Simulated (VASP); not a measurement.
# PIr2 (Fm-3m) in VASP: single point with r2SCAN

Aim: the single point of PIr2 with r2SCAN.

Everything below comes from runs of VASP 6.6.1. Logs are shortened: lines on timing, memory, paths and dates and some standing lists are left out, and cuts for length are marked.

### 1 The cell of the first run

The structure is cubic, space group Fm-3m (No. 225). The conventional cell has a = 5.565 Å, b = 5.565 Å, c = 5.565 Å, α = 90.00°, β = 90.00°, γ = 90.00°. Ir (site symmetry -43m) has 4 P at 2.41 Å and 6 Ir at 2.78 Å within 3.2 Å. P (site symmetry m-3m) has 8 Ir at 2.41 Å within 3.2 Å.

### 2 Single point, r2SCAN

POSCAR reads:

```
PIr2
1.0
    0.0000000000      2.7824500000      2.7824500000
    2.7824500000      0.0000000000      2.7824500000
    2.7824500000      2.7824500000      0.0000000000
Ir P
2 1
Direct
    0.2500000000      0.2500000000      0.2500000000
    0.7500000000      0.7500000000      0.7500000000
    0.0000000000      0.0000000000      0.0000000000
```

INCAR.step1 reads:

```
SYSTEM = PIr2
PREC = Accurate ; ENCUT = 620
ISMEAR = -1 ; SIGMA = 0.0854
LREAL = .FALSE. ; LASPH = .TRUE.
NELM = 120 ; NBANDS = 26
GGA = PE ; ALGO = Normal
EDIFF = 1E-5 ; LWAVE = .TRUE.
LCHARG = .FALSE. ; GGA_COMPAT = .FALSE.
```

INCAR.step2 reads:

```
SYSTEM = PIr2
PREC = Accurate ; ENCUT = 620
EDIFF = 1E-6 ; ISMEAR = -1
SIGMA = 0.0854 ; LREAL = .FALSE.
LASPH = .TRUE. ; NELM = 120
ALGO = Normal ; ISIF = 2
LWAVE = .FALSE. ; LCHARG = .FALSE.
METAGGA = R2SCAN ; LMIXTAU = .TRUE.
NBANDS = 26 ; ISTART = 1
GGA_COMPAT = .FALSE.
```

KPOINTS reads:

```
regular mesh
0
G
  10 10 10
  0 0 0
```

Potentials or basis: VASP PAW PBE potentials, release 64 (Ir_sv_GW, P).

The run is started by

```
$ cat potpaw_PBE.64/Ir_sv_GW/POTCAR potpaw_PBE.64/P/POTCAR > POTCAR
$ cp INCAR.step1 INCAR
$ mpirun -np 1 vasp_std > vasp.out
$ cp INCAR.step2 INCAR
$ mpirun -np 1 vasp_std > vasp.out
```

OUTCAR:

```text
SYSTEM = PIr2
   PREC = Accurate
   ENCUT = 620
   EDIFF = 1E-6
   ISMEAR = -1
   LREAL = .FALSE.
   LASPH = .TRUE.
   NELM = 120
   ISIF = 2
   METAGGA = R2SCAN
   ISTART = 1

 ion  position               nearest neighbor table
   1  0.250  0.250  0.250-   3 2.41   3 2.41   3 2.41   3 2.41   2 2.78   2 2.78   2 2.78   2 2.78
                             2 2.78   2 2.78
   2  0.750  0.750  0.750-   3 2.41   3 2.41   3 2.41   3 2.41   1 2.78   1 2.78   1 2.78   1 2.78
                             1 2.78   1 2.78
   3  0.000  0.000  0.000-   2 2.41   2 2.41   2 2.41   1 2.41   1 2.41   1 2.41   2 2.41   1 2.41

  LATTYP: Found a face centered cubic cell.
 ALAT       =     5.5649000000

  Lattice vectors:

 A1 = (   0.0000000000,   2.7824500000,   2.7824500000)
 A2 = (   2.7824500000,   0.0000000000,   2.7824500000)
 A3 = (   2.7824500000,   2.7824500000,   0.0000000000)

Analysis of symmetry for initial positions (statically):
=====================================================================
 Subroutine PRICEL returns:
 Original cell was already a primitive cell.

 Routine SETGRP: Setting up the symmetry group for a
 face centered cubic supercell.

 Subroutine GETGRP returns: Found 48 space group operations
 (whereof 48 operations were pure point group operations)
 out of a pool of 48 trial point group operations.

The static configuration has the point symmetry O_h .

Analysis of symmetry for dynamics (positions and initial velocities):
=====================================================================
 Subroutine PRICEL returns:
 Original cell was already a primitive cell.

 Routine SETGRP: Setting up the symmetry group for a
 face centered cubic supercell.

 Subroutine GETGRP returns: Found 48 space group operations
 (whereof 48 operations were pure point group operations)
 out of a pool of 48 trial point group operations.

The dynamic configuration has the point symmetry O_h .

 Subroutine INISYM returns: Found 48 space group operations
 (whereof 48 operations are pure point group operations),
 and found     1 'primitive' translations

----------------------------------------------------------------------------------------

                                     Primitive cell

  volume of cell :      43.0836

  direct lattice vectors                    reciprocal lattice vectors
     0.000000000  2.782450000  2.782450000    -0.179697748  0.179697748  0.179697748
     2.782450000  0.000000000  2.782450000     0.179697748 -0.179697748  0.179697748
     2.782450000  2.782450000  0.000000000     0.179697748  0.179697748 -0.179697748

  length of vectors
     3.934978527  3.934978527  3.934978527     0.311245630  0.311245630  0.311245630

  position of ions in fractional coordinates (direct lattice)
     0.250000000  0.250000000  0.250000000
     0.750000000  0.750000000  0.750000000
     0.000000000  0.000000000  0.000000000

  ion indices of the primitive-cell ions
   primitive index   ion index
                 1           1
                 2           2
                 3           3

----------------------------------------------------------------------------------------

 KPOINTS: regular mesh

Automatic generation of k-mesh.
 Grid dimensions read from file:
 generate k-points for:   10   10   10

 Generating k-lattice:

  Cartesian coordinates                     Fractional coordinates (reciprocal lattice)
    -0.017969775  0.017969775  0.017969775     0.100000000  0.000000000  0.000000000
     0.017969775 -0.017969775  0.017969775     0.000000000  0.100000000  0.000000000
     0.017969775  0.017969775 -0.017969775     0.000000000  0.000000000  0.100000000

  Length of vectors
     0.031124563  0.031124563  0.031124563

  Shift w.r.t. Gamma in fractional coordinates (k-lattice)
     0.000000000  0.000000000  0.000000000

 Subroutine IBZKPT returns following result:
 ===========================================

 Found     47 irreducible k-points:

 Following reciprocal coordinates:
            Coordinates               Weight
  0.000000  0.000000  0.000000      1.000000
  0.100000  0.000000  0.000000      8.000000
  0.200000  0.000000  0.000000      8.000000
  0.300000  0.000000  0.000000      8.000000
  0.400000  0.000000  0.000000      8.000000
  0.500000  0.000000  0.000000      4.000000
[... 16 lines left out ...]
  0.300000  0.300000  0.000000      6.000000
  0.400000  0.300000  0.000000     24.000000
 [... further k-points ...]
   k-points           NKPTS =     47   k-points in BZ     NKDIM =     47   number of bands    NBANDS=     26
   number of dos      NEDOS =    301   number of ions     NIONS =      3
   total plane-waves  NPLWV =  32768
   dimension x,y,z NGX =    32 NGY =   32 NGZ =   32
   dimension x,y,z NGXF=    64 NGYF=   64 NGZF=   64
   ions per type =               2   1
   NGX,Y,Z   is equivalent  to a cutoff of  13.52, 13.52, 13.52 a.u.
   NGXF,Y,Z  is equivalent  to a cutoff of  27.04, 27.04, 27.04 a.u.
 SYSTEM =  PIr2
   PREC   = accura    normal or accurate (medium, high low for compatibility)
   ISTART =      1    job   : 0-new  1-cont  2-samecut
   ICHARG =      0    charge: 1-file 2-atom 10-const
   ISPIN  =      1    spin polarized calculation?
   LNONCOLLINEAR =      F non collinear calculations
   LSORBIT =      F    spin-orbit coupling
   LASPH  =      T    aspherical Exc in radial PAW
   ENCUT  =  620.0 eV  45.57 Ry    6.75 a.u.   7.99  7.99  7.99*2*pi/ulx,y,z
   NELM   =    120;   NELMIN=  2; NELMDL=  0     # of ELM steps
   EDIFF  = 0.1E-05   stopping-criterion for ELM
   LREAL  =      F    real-space projection
   EDIFFG = 0.1E-04   stopping-criterion for IOM
   NSW    =      0    number of steps for IOM
   IBRION =     -1    ionic relax: 0-MD 1-quasi-New 2-CG
   NFREE  =      0    steps in history (QN), initial steepest desc. (CG)
   ISIF   =      2    stress and relaxation
   ISYM   =      2    0-nonsym 1-usesym 2-fastsym
   POTIM  = 0.5000    time-step for ionic-motion
   TEBEG  =    0.0;   TEEND  =   0.0 temperature during run
   PSTRESS=    0.0 pullay stress
   NELECT =      39.0000    total number of electrons
   NUPDOWN=      -1.0000    fix difference up-down
   EMIN   =  10.00;   EMAX   =-10.00  energy-range for DOS
   EFERMI =   0.00;   METHOD = LEGACY
   ISMEAR =    -1;   SIGMA  =   0.09  broadening in eV -4-tet -1-fermi 0-gaus
   EFERMI_NEDOS =   21; number of points for ismear=-14 and -15
   IALGO  =     38    algorithm
   IMIX   =      4    mixing-type and parameters
     AMIX     =   0.40;   BMIX     =  1.00
     AMIX_MAG =   1.60;   BMIX_MAG =  1.00
  volume/ion in A,a.u.               =      14.36        96.91
  Fermi-wavevector in a.u.,A,eV,Ry     =   1.583649  2.992663 34.122663  2.507945
  Thomas-Fermi vector in A             =   2.683388
   LORBIT       =      0    0 simple, 1 ext, 2 COOP (PROOUT), +10 PAW based schemes
   METAGGA = R2SCAN    functional components
   LHFCALC =     F    Hartree Fock is set to
   AEXX    =    0.0000 exact exchange contribution
   IVDW    =     0    specifies the selected vdW correction
   LEPSILON=     F    determine dielectric tensor
   LRPA    =     F    only Hartree local field effects (RPA)
 non-spin polarized calculation
  energy-cutoff  :      620.00
  volume of cell :       43.08
 maximum number of plane-waves:      1524
   NGX = 15   NGY = 15   NGZ = 15

 number of electron      38.9999999 magnetization

 Free energy of the ion-electron system (eV)
  ---------------------------------------------------
  ext. energy  EPLUGINS =         0.00000000
  ---------------------------------------------------
  free energy    TOTEN  =      -116.19835730 eV

  energy without entropy =     -116.17656383  energy(sigma->0) =     -116.18746056

 E-fermi :  11.2200     XC(G=0): -14.3103

 val. band max:       11.1291990196   @ k =   0.3000   0.1000   0.0000
 cond. band min:      11.3001908262   @ k =   0.4000   0.3000   0.0000
 fundamental gap:      0.1709918065
 Fermi energy:        11.2200249516

 k-point     1 :       0.0000    0.0000    0.0000
  band No.  band energies     occupation
      1     -83.1034      2.00000
      2     -83.0484      2.00000
      3     -39.5175      2.00000
      4     -39.5175      2.00000
      5     -39.5175      2.00000
      6     -39.2319      2.00000
[... 18 lines left out ...]
     25      16.3810      0.00000
     26      16.3810      0.00000

 k-point     2 :       0.1000    0.0000    0.0000
  band No.  band energies     occupation
      1     -83.1021      2.00000
      2     -83.0498      2.00000
      3     -39.5118      2.00000
      4     -39.5108      2.00000
      5     -39.5108      2.00000
      6     -39.2405      2.00000
[... 18 lines left out ...]
     25      17.0859      0.00000
     26      17.0859      0.00000

 k-point     3 :       0.2000    0.0000    0.0000
  band No.  band energies     occupation
      1     -83.0983      2.00000
      2     -83.0541      2.00000
      3     -39.4951      2.00000
      4     -39.4917      2.00000
      5     -39.4917      2.00000
      6     -39.2648      2.00000
[... 18 lines left out ...]
     25      18.2420      0.00000
     26      18.2420      0.00000

 k-point     4 :       0.3000    0.0000    0.0000
  band No.  band energies     occupation
      1     -83.0923      2.00000
      2     -83.0600      2.00000
      3     -39.4678      2.00000
      4     -39.4612      2.00000
      5     -39.4612      2.00000
      6     -39.3010      2.00000
[... 18 lines left out ...]
     25      19.1640      0.00000
     26      19.1640      0.00000
[... 496 lines left out ...]
      1     -83.0911      2.00000
      2     -83.0614      2.00000
      3     -39.5475      2.00000
      4     -39.4146      2.00000
      5     -39.4088      2.00000
      6     -39.3540      2.00000
[... 18 lines left out ...]
     25      18.6876      0.00000
     26      21.1523      0.00000

 k-point    23 :       0.3000    0.3000    0.0000
  band No.  band energies     occupation
      1     -83.0916      2.00000
      2     -83.0606      2.00000
      3     -39.5453      2.00000
      4     -39.5453      2.00000
      5     -39.4789      2.00000
      6     -39.2901      2.00000
[... 18 lines left out ...]
     25      20.4032      0.00000
     26      20.4032      0.00000

 k-point    24 :       0.4000    0.3000    0.0000
  band No.  band energies     occupation
      1     -83.0881      2.00000
      2     -83.0641      2.00000
      3     -39.5444      2.00000
      4     -39.5434      2.00000
      5     -39.5283      2.00000
      6     -39.2424      2.00000
[... 18 lines left out ...]
     25      20.6313      0.00000
     26      20.8399      0.00000

 [... further k-points ...]
[... 5 lines left out ...]
  --------------------------------------------------------------------------------------
  -------------------------------------------------------------------------------------
  Total       -0.9750105     -0.9750105     -0.9750105     -0.0000000     -0.0000000      0.0000000
  in kB      -36.2583280    -36.2583280    -36.2583280     -0.0000000     -0.0000000      0.0000000
  external PRESSURE =     -36.2583280 kB  Pullay stress =       0.0000000 kB

 VOLUME and BASIS-vectors are now :
 -----------------------------------------------------------------------------
  energy-cutoff  :      620.00
  volume of cell :       43.08
      direct lattice vectors                 reciprocal lattice vectors
     0.000000000  2.782450000  2.782450000    -0.179697748  0.179697748  0.179697748
     2.782450000  0.000000000  2.782450000     0.179697748 -0.179697748  0.179697748
     2.782450000  2.782450000  0.000000000     0.179697748  0.179697748 -0.179697748

 POSITION                                       TOTAL-FORCE (eV/Angst)
 -----------------------------------------------------------------------------------
      1.39122      1.39122      1.39122         0.000000      0.000000     -0.000000
      4.17367      4.17367      4.17367        -0.000000     -0.000000     -0.000000
      0.00000      0.00000      0.00000         0.000000      0.000000      0.000000
 -----------------------------------------------------------------------------------
    total drift:                               -0.000000     -0.000000      0.000000

  FREE ENERGIE OF THE ION-ELECTRON SYSTEM (eV)
  ---------------------------------------------------
  free  energy   TOTEN  =      -116.1983573014 eV

  energy  without entropy=     -116.1765638271  energy(sigma->0) =     -116.18746056
```

Wall time 3 min (1 thread of AMD EPYC 7R13 (Zen 3), shared host); peak memory 0.2 GiB.

What came out:

- Free energy: -116.1984 eV
- Pressure: -3.6 GPa
- Band gap on the k mesh: zero (an odd number of electrons rules out a gap without spin polarisation)

Caveat: the cell stands under tension; the PAW data sets were made with another functional, which shifts forces and pressure a little; spin-orbit coupling is left out, which moves the levels of the heavy elements.

The gap in the log of VASP goes by the Fermi energy; the results here count the filled bands.